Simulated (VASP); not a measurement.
# BaHg (Pm-3m) in VASP: notebook, part 2 of 2

VASP 6.6.1.

## (5) Single point, PBEsol

This run uses another cell than the first one, of 28.98 Å³/atom.

Input file INCAR:

```
SYSTEM = BaHg
  PREC = Accurate
  ENCUT = 550
  EDIFF = 1E-6
  ISMEAR = -1
  SIGMA = 0.1
  LREAL = .False.
  LASPH = .True.
  NELM = 120
  ALGO = Normal
  ISIF = 2
  LWAVE = .False.
  LCHARG = .True.
  GGA = PS
  LELF = .True.
  LVHAR = .True.
  NBANDS = 22
  GGA_COMPAT = .False.
```

Input file KPOINTS:

```
Automatic mesh
0
Gamma
  12 12 12
  0 0 0
```

Input file POSCAR:

```
BaHg
1.0
    3.8700314143      0.0000000000      0.0000000000
    0.0000000000      3.8700314143      0.0000000000
    0.0000000000      0.0000000000      3.8700314143
Ba Hg
1 1
Direct
    0.0000000000      0.0000000000      0.0000000000
    0.5000000000      0.5000000000      0.5000000000
```

Potentials or basis: VASP PAW PBE potentials, release 64 (Ba_sv, Hg_sv_GW).

Launch:

```bash
$ cat potpaw_PBE.64/Ba_sv/POTCAR potpaw_PBE.64/Hg_sv_GW/POTCAR > POTCAR
$ mpirun -np 1 vasp_std > vasp.out
```

OUTCAR:

```text
SYSTEM = BaHg
   PREC = Accurate
   ENCUT = 550
   EDIFF = 1E-6
   ISMEAR = -1
   LREAL = .False.
   LASPH = .True.
   NELM = 120
   ISIF = 2
   GGA = PS

 ion  position               nearest neighbor table
   1  0.000  0.000  0.000-   2 3.35   2 3.35   2 3.35   2 3.35   2 3.35   2 3.35   2 3.35   2 3.35

   2  0.500  0.500  0.500-   1 3.35   1 3.35   1 3.35   1 3.35   1 3.35   1 3.35   1 3.35   1 3.35

  LATTYP: Found a simple cubic cell.
 ALAT       =     3.8700314143

[... 788 lines left out ...]

------------------------ aborting loop because EDIFF is reached ----------------------------------------

  FORCE on cell =-STRESS in cart. coord.  units (eV):
  Direction    XX          YY          ZZ          XY          YZ          ZX
  --------------------------------------------------------------------------------------
  -------------------------------------------------------------------------------------
  Total        2.7909902      2.7909902      2.7909902      0.0000000      0.0000000      0.0000000
  in kB       77.1481344     77.1481344     77.1481344      0.0000000      0.0000000      0.0000000
  external PRESSURE =      77.1481344 kB  Pullay stress =       0.0000000 kB

 VOLUME and BASIS-vectors are now :
 -----------------------------------------------------------------------------
  energy-cutoff  :      550.00
  volume of cell :       57.96
      direct lattice vectors                 reciprocal lattice vectors
     3.870031414  0.000000000  0.000000000     0.258395835  0.000000000  0.000000000
     0.000000000  3.870031414  0.000000000     0.000000000  0.258395835  0.000000000
     0.000000000  0.000000000  3.870031414     0.000000000  0.000000000  0.258395835

 POSITION                                       TOTAL-FORCE (eV/Angst)
 -----------------------------------------------------------------------------------
      0.00000      0.00000      0.00000         0.000000      0.000000      0.000000
      1.93502      1.93502      1.93502         0.000000      0.000000      0.000000
 -----------------------------------------------------------------------------------
    total drift:                                0.000000      0.000000      0.000000

  FREE ENERGIE OF THE ION-ELECTRON SYSTEM (eV)
  ---------------------------------------------------
  free  energy   TOTEN  =        -3.6213900886 eV

  energy  without entropy=       -3.5796969251  energy(sigma->0) =       -3.60054351
```

OSZICAR:

```text
N       E                     dE             d eps       ncg     rms          rms(c)
DAV:   1     0.391173326448E+03    0.39117E+03   -0.18897E+04  4292   0.159E+03
DAV:   2     0.344295111849E+02   -0.35674E+03   -0.31596E+03  3730   0.566E+02
DAV:   3    -0.236742994491E+01   -0.36797E+02   -0.35444E+02  5466   0.170E+02
DAV:   4    -0.399288193636E+01   -0.16255E+01   -0.16177E+01  4786   0.386E+01
DAV:   5    -0.405723006903E+01   -0.64348E-01   -0.64307E-01  5626   0.774E+00    0.290E+01
DAV:   6    -0.363338749991E+01    0.42384E+00   -0.15949E+00  5280   0.160E+01    0.187E+01
DAV:   7    -0.362143903832E+01    0.11948E-01   -0.88631E-02  4214   0.316E+00    0.496E+00
DAV:   8    -0.362185839762E+01   -0.41936E-03   -0.71507E-03  5892   0.141E+00    0.362E-01
DAV:   9    -0.362138395598E+01    0.47444E-03   -0.99069E-04  4252   0.410E-01    0.175E-01
DAV:  10    -0.362138936193E+01   -0.54059E-05   -0.50571E-05  5752   0.777E-02    0.131E-02
DAV:  11    -0.362139008862E+01   -0.72669E-06   -0.29238E-06  4380   0.153E-02
   1 F= -.36213901E+01 E0= -.36005435E+01  d E =-.416932E-01
```

stdout:

```text
POSCAR found type information on POSCAR BaHg
 POSCAR found :  2 types and       2 ions
 scaLAPACK will be used
 -----------------------------------------------------------------------------
|                                                                             |
|                                                                             |
|     You enforced a specific xc type in the INCAR file but a different       |
|     I HOPE YOU KNOW WHAT YOU ARE DOING!                                     |
|                                                                             |
 -----------------------------------------------------------------------------

 LDA part: xc-table for (Slater+PW92), standard interpolation
 POSCAR, INCAR and KPOINTS ok, starting setup
 FFT: planning ... GRIDC
 FFT: planning ... GRID_SOFT
 FFT: planning ... GRID
 WAVECAR not read
 entering main loop
```

Run time: 70 s. Hardware: 1 thread of Intel Xeon Platinum 8488C (Sapphire Rapids), shared host; peak memory 0.29 GiB.

Results:

| Item | Value |
| --- | --- |
| Free energy | -3.6214 eV |
| Pressure | 7.7 GPa |
| Band gap on the k mesh | zero (bands 15 and 16 overlap by 2.91 eV) |

Caveat: the cell stands under pressure; the PAW data sets were made with another functional, which shifts forces and pressure a little; spin-orbit coupling is left out, which moves the levels of the heavy elements.

## (6) Overview

| cell | gap on the mesh (eV) | pressure (GPa) |
| --- | --- | --- |
| a = 4.090 Å, 2 atoms | none | 0.3 |
| a = 3.944 Å, 2 atoms | none | 4.5 |
| a = 3.811 Å, 2 atoms | none | 10.9 |
| a = 3.870 Å, 2 atoms | none | 7.7 |

Alike in all rows: task single point; level PBEsol; potentials or basis VASP PAW PBE potentials, release 64 (Ba_sv, Hg_sv_GW); no spin polarisation; k mesh 12 × 12 × 12; cutoff (eV) 550; smearing fermi-dirac 0.1 eV.

Caveats: the PAW data sets were made with another functional, which shifts forces and pressure a little; spin-orbit coupling is left out, which moves the levels of the heavy elements; the cell stands under pressure (at least some runs).

Absolute energies hang on the potentials; compare differences alone.
